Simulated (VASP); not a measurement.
# Si (P6_3/mmc) in VASP: notebook, part 3 of 3

VASP 6.6.1. The steps go on from the part before.

## (6) Single point, RPBE

This run uses another cell than the first one, of 20.81 Å³/atom, 1.034 times its volume.

The input, INCAR:

```
PREC = Accurate
ENCUT = 520
EDIFF = 1E-7
ISMEAR = -1
SIGMA = 0.05
LREAL = False
LASPH = True
NELM = 100
ALGO = Normal
ISIF = 2
LWAVE = False
LCHARG = True
GGA = RP
LELF = True
LVHAR = True
NBANDS = 16
```

The input, KPOINTS:

```
Automatic mesh
0
Gamma
  8 8 4
```

The input, POSCAR:

```
Si
1.0
    3.8759681759      0.0000000000      0.0000000000
   -1.9379840880      3.3566869046      0.0000000000
    0.0000000000      0.0000000000      6.3965442297
Si
4
Direct
    0.6666666667      0.3333333333      0.9372150916
    0.3333333333      0.6666666667      0.4372150916
    0.6666666667      0.3333333333      0.5627849084
    0.3333333333      0.6666666667      0.0627849084
```

Potentials or basis: VASP PAW PBE potentials, release 64 (Si).

The run is started by

```bash
$ cat potpaw_PBE.64/Si/POTCAR > POTCAR
$ mpirun -np 1 vasp_std > vasp.out
```

OUTCAR:

```text
PREC = Accurate
   ENCUT = 520
   EDIFF = 1E-7
   ISMEAR = -1
   LREAL = False
   LASPH = True
   NELM = 100
   ISIF = 2
   GGA = RP

 ion  position               nearest neighbor table
   1  0.667  0.333  0.937-   4 2.38   4 2.38   4 2.38   3 2.40
   2  0.333  0.667  0.437-   3 2.38   3 2.38   3 2.38   4 2.40
   3  0.667  0.333  0.563-   2 2.38   2 2.38   2 2.38   1 2.40
   4  0.333  0.667  0.063-   1 2.38   1 2.38   1 2.38   2 2.40

  LATTYP: Found a hexagonal cell.
 ALAT       =     3.8759681759
 C/A-ratio  =     1.6503087588

  Lattice vectors:

 A1 = (   3.8759681759,   0.0000000000,   0.0000000000)
 A2 = (  -1.9379840880,   3.3566869046,   0.0000000000)
 A3 = (   0.0000000000,   0.0000000000,   6.3965442297)

Analysis of symmetry for initial positions (statically):
=====================================================================
 Subroutine PRICEL returns:
 Original cell was already a primitive cell.

 Routine SETGRP: Setting up the symmetry group for a
 hexagonal supercell.

 Subroutine GETGRP returns: Found 24 space group operations
 (whereof 12 operations were pure point group operations)
 out of a pool of 24 trial point group operations.

The static configuration has the point symmetry D_3d.
 The point group associated with its full space group is D_6h.

Analysis of symmetry for dynamics (positions and initial velocities):
=====================================================================
 Subroutine PRICEL returns:
 Original cell was already a primitive cell.

 Routine SETGRP: Setting up the symmetry group for a
 hexagonal supercell.

 Subroutine GETGRP returns: Found 24 space group operations
 (whereof 12 operations were pure point group operations)
 out of a pool of 24 trial point group operations.

The dynamic configuration has the point symmetry D_3d.
 The point group associated with its full space group is D_6h.

 Subroutine INISYM returns: Found 24 space group operations
 (whereof 12 operations are pure point group operations),
 and found     1 'primitive' translations

----------------------------------------------------------------------------------------

                                     Primitive cell

  volume of cell :      83.2217

  direct lattice vectors                    reciprocal lattice vectors
     3.875968176  0.000000000  0.000000000     0.258000054  0.148956401  0.000000000
    -1.937984088  3.356686905  0.000000000     0.000000000  0.297912802  0.000000000
     0.000000000  0.000000000  6.396544230     0.000000000  0.000000000  0.156334415

  length of vectors
     3.875968176  3.875968176  6.396544230     0.297912802  0.297912802  0.156334415

  position of ions in fractional coordinates (direct lattice)
     0.666666667  0.333333333  0.937215092
     0.333333333  0.666666667  0.437215092
     0.666666667  0.333333333  0.562784908
     0.333333333  0.666666667  0.062784908

  ion indices of the primitive-cell ions
   primitive index   ion index
                 1           1
                 2           2
                 3           3
                 4           4

----------------------------------------------------------------------------------------

 KPOINTS: Automatic mesh

Automatic generation of k-mesh.
 Grid dimensions read from file:
 generate k-points for:    8    8    4

 Generating k-lattice:

  Cartesian coordinates                     Fractional coordinates (reciprocal lattice)
     0.032250007  0.018619550  0.000000000     0.125000000 -0.000000000  0.000000000
     0.000000000  0.037239100  0.000000000     0.000000000  0.125000000  0.000000000
     0.000000000  0.000000000  0.039083604     0.000000000  0.000000000  0.250000000

  Length of vectors
     0.037239100  0.037239100  0.039083604

  Shift w.r.t. Gamma in fractional coordinates (k-lattice)
     0.000000000  0.000000000  0.000000000

 Subroutine IBZKPT returns following result:
 ===========================================

 Found     30 irreducible k-points:

 Following reciprocal coordinates:
            Coordinates               Weight
  0.000000  0.000000  0.000000      1.000000
  0.125000 -0.000000  0.000000      6.000000
  0.250000 -0.000000  0.000000      6.000000
  0.375000 -0.000000  0.000000      6.000000
  0.500000 -0.000000  0.000000      3.000000
  0.125000  0.125000  0.000000      6.000000
[... 16 lines left out ...]
  0.250000 -0.000000  0.500000      6.000000
  0.375000 -0.000000  0.500000      6.000000
 [... further k-points ...]
   k-points           NKPTS =     30   k-points in BZ     NKDIM =     30   number of bands    NBANDS=     16
   number of dos      NEDOS =    301   number of ions     NIONS =      4
   total plane-waves  NPLWV =  43200
   dimension x,y,z NGX =    30 NGY =   30 NGZ =   48
   dimension x,y,z NGXF=    60 NGYF=   60 NGZF=   96
   ions per type =               4
   NGX,Y,Z   is equivalent  to a cutoff of  12.87, 12.87, 12.48 a.u.
   NGXF,Y,Z  is equivalent  to a cutoff of  25.73, 25.73, 24.95 a.u.
 SYSTEM =  unknown system
   PREC   = accura    normal or accurate (medium, high low for compatibility)
   ISTART =      0    job   : 0-new  1-cont  2-samecut
   ICHARG =      2    charge: 1-file 2-atom 10-const
   ISPIN  =      1    spin polarized calculation?
   LNONCOLLINEAR =      F non collinear calculations
   LSORBIT =      F    spin-orbit coupling
   LASPH  =      T    aspherical Exc in radial PAW
   ENCUT  =  520.0 eV  38.22 Ry    6.18 a.u.   7.21  7.21 11.89*2*pi/ulx,y,z
   NELM   =    100;   NELMIN=  2; NELMDL= -5     # of ELM steps
   EDIFF  = 0.1E-06   stopping-criterion for ELM
   LREAL  =      F    real-space projection
   EDIFFG = 0.1E-05   stopping-criterion for IOM
   NSW    =      0    number of steps for IOM
   IBRION =     -1    ionic relax: 0-MD 1-quasi-New 2-CG
   NFREE  =      0    steps in history (QN), initial steepest desc. (CG)
   ISIF   =      2    stress and relaxation
   ISYM   =      2    0-nonsym 1-usesym 2-fastsym
   POTIM  = 0.5000    time-step for ionic-motion
   TEBEG  =    0.0;   TEEND  =   0.0 temperature during run
   PSTRESS=    0.0 pullay stress
   NELECT =      16.0000    total number of electrons
   NUPDOWN=      -1.0000    fix difference up-down
   EMIN   =  10.00;   EMAX   =-10.00  energy-range for DOS
   EFERMI =   0.00;   METHOD = LEGACY
   ISMEAR =    -1;   SIGMA  =   0.05  broadening in eV -4-tet -1-fermi 0-gaus
   EFERMI_NEDOS =   21; number of points for ismear=-14 and -15
   IALGO  =     38    algorithm
   IMIX   =      4    mixing-type and parameters
     AMIX     =   0.40;   BMIX     =  1.00
     AMIX_MAG =   1.60;   BMIX_MAG =  1.00
  volume/ion in A,a.u.               =      20.81       140.40
  Fermi-wavevector in a.u.,A,eV,Ry     =   0.944864  1.785534 12.146848  0.892768
  Thomas-Fermi vector in A             =   2.072710
   LORBIT       =      0    0 simple, 1 ext, 2 COOP (PROOUT), +10 PAW based schemes
   GGA     = RP    functional components
   LHFCALC =     F    Hartree Fock is set to
   AEXX    =    0.0000 exact exchange contribution
   IVDW    =     0    specifies the selected vdW correction
   LEPSILON=     F    determine dielectric tensor
   LRPA    =     F    only Hartree local field effects (RPA)
 non-spin polarized calculation
  energy-cutoff  :      520.00
  volume of cell :       83.22
 maximum number of plane-waves:      2256
 NGX is ok and might be reduce to    30
   NGX = 15   NGY = 15   NGZ = 23

 number of electron      16.0000002 magnetization

 Free energy of the ion-electron system (eV)
  ---------------------------------------------------
  ext. energy  EPLUGINS =         0.00000000
  ---------------------------------------------------
  free energy    TOTEN  =       -20.60271892 eV

  energy without entropy =      -20.60266042  energy(sigma->0) =      -20.60268967

 E-fermi :   6.0082     XC(G=0):  -9.1554

 val. band max:        5.7477036982   @ k =   0.0000   0.0000   0.0000
 cond. band min:       6.2965319342   @ k =   0.5000  -0.0000   0.0000
 fundamental gap:      0.5488282360
 Fermi energy:         6.0081780499

 k-point     1 :       0.0000    0.0000    0.0000
  band No.  band energies     occupation
      1      -6.1726      2.00000
      2      -3.9689      2.00000
      3      -1.2512      2.00000
      4       4.2774      2.00000
      5       4.2774      2.00000
      6       5.4397      1.99998
[... 433 lines left out ...]
      3      -0.5041      2.00000
      4      -0.5041      2.00000
      5       3.1875      2.00000
      6       3.1875      2.00000
[... 8 lines left out ...]
     15      13.4735      0.00000
     16      13.4735      0.00000

 [... further k-points ...]
[... 5 lines left out ...]
  --------------------------------------------------------------------------------------
  -------------------------------------------------------------------------------------
  Total       -0.1230472     -0.1230472     -0.0993331      0.0000000     -0.0000000      0.0000000
  in kB       -2.3688961     -2.3688961     -1.9123523      0.0000000     -0.0000000      0.0000000
  external PRESSURE =      -2.2167148 kB  Pullay stress =       0.0000000 kB

 VOLUME and BASIS-vectors are now :
 -----------------------------------------------------------------------------
  energy-cutoff  :      520.00
  volume of cell :       83.22
      direct lattice vectors                 reciprocal lattice vectors
     3.875968176  0.000000000  0.000000000     0.258000054  0.148956401  0.000000000
    -1.937984088  3.356686905  0.000000000     0.000000000  0.297912802  0.000000000
     0.000000000  0.000000000  6.396544230     0.000000000  0.000000000  0.156334415

 POSITION                                       TOTAL-FORCE (eV/Angst)
 -----------------------------------------------------------------------------------
      1.93798      1.11890      5.99494        -0.000000     -0.000000     -0.002089
     -0.00000      2.23779      2.79667         0.000000      0.000000     -0.002089
      1.93798      1.11890      3.59988        -0.000000      0.000000      0.002089
     -0.00000      2.23779      0.40161        -0.000000      0.000000      0.002089
 -----------------------------------------------------------------------------------
    total drift:                               -0.000000      0.000000     -0.000000

  FREE ENERGIE OF THE ION-ELECTRON SYSTEM (eV)
  ---------------------------------------------------
  free  energy   TOTEN  =       -20.6027189153 eV

  energy  without entropy=      -20.6026604161  energy(sigma->0) =      -20.60268967
```

stdout:

```text
POSCAR found type information on POSCAR Si
 POSCAR found :  1 types and       4 ions
 scaLAPACK will be used
 -----------------------------------------------------------------------------
|                                                                             |
|                                                                             |
|     You enforced a specific xc type in the INCAR file but a different       |
|     I HOPE YOU KNOW WHAT YOU ARE DOING!                                     |
|                                                                             |
 -----------------------------------------------------------------------------

 LDA part: xc-table for (Slater+PW92), standard interpolation
 POSCAR, INCAR and KPOINTS ok, starting setup
 FFT: planning ... GRIDC
 FFT: planning ... GRID_SOFT
 FFT: planning ... GRID
 WAVECAR not read
 entering main loop
```

It took 26 s on 1 thread of Intel Xeon 6975P-C (Granite Rapids), shared host; peak memory 0.19 GiB.

What came out:

* Free energy: -20.6027 eV
* Pressure: -0.2 GPa
* Band gap on the k mesh: 0.55 eV, indirect (least direct gap 1.00 eV)

Forces in eV/Å, atoms in the order of the input:
```
Si   0.000  0.000 -0.002
Si   0.000  0.000 -0.002
Si   0.000  0.000  0.002
Si   0.000  0.000  0.002
```

Levels at points of the mesh, in eV from the valence-band top:
| k point | band 6 | band 7 | band 8 | band 9 | band 10 | band 11 |
| --- | --- | --- | --- | --- | --- | --- |
| (0.00, 0.00, 0.00) | -0.31 | 0.00 | 0.00 | 1.00 | 2.03 | 2.03 |
| (0.50, 0.00, 0.00) | -2.95 | -2.83 | -1.39 | 0.55 | 2.35 | 3.11 |
| (0.00, 0.00, 0.50) | -0.90 | -0.90 | -0.90 | 1.77 | 1.77 | 2.99 |
| (0.50, 0.00, 0.50) | -2.36 | -2.33 | -2.33 | 1.01 | 1.01 | 1.77 |

Caveat: the PAW data sets were made with another functional, which shifts forces and pressure a little. A k mesh can miss the band edges.

## (7) The runs side by side

| task | level | cell | cutoff (eV) | gap on the mesh (eV) | pressure (GPa) | relaxed volume (Å³/atom) |
| --- | --- | --- | --- | --- | --- | --- |
| relaxation of cell and atoms | revPBE+D3(BJ) | relaxed | 600 | 0.39 | 0.0 | 19.58 |
| relaxation of cell and atoms | revPBE+D4 | relaxed | 600 | 0.39 | 0.0 | 19.58 |
| relaxation of cell and atoms | revPBE | relaxed | 600 | 0.52 | 0.0 | 20.66 |
| relaxation of cell and atoms | BLYP | relaxed | 600 | 0.75 | 0.0 | 21.20 |
| single point | RPBE | P6_3/mmc, 20.81 Å³/atom | 520 | 0.55 | -0.2 | - |

Alike in all rows: potentials or basis VASP PAW PBE potentials, release 64 (Si); no spin polarisation; k mesh 8 × 8 × 4; smearing fermi-dirac 0.05 eV.

Caveats: the PAW data sets were made with another functional, which shifts forces and pressure a little.

Absolute energies hang on the potentials; compare differences alone.
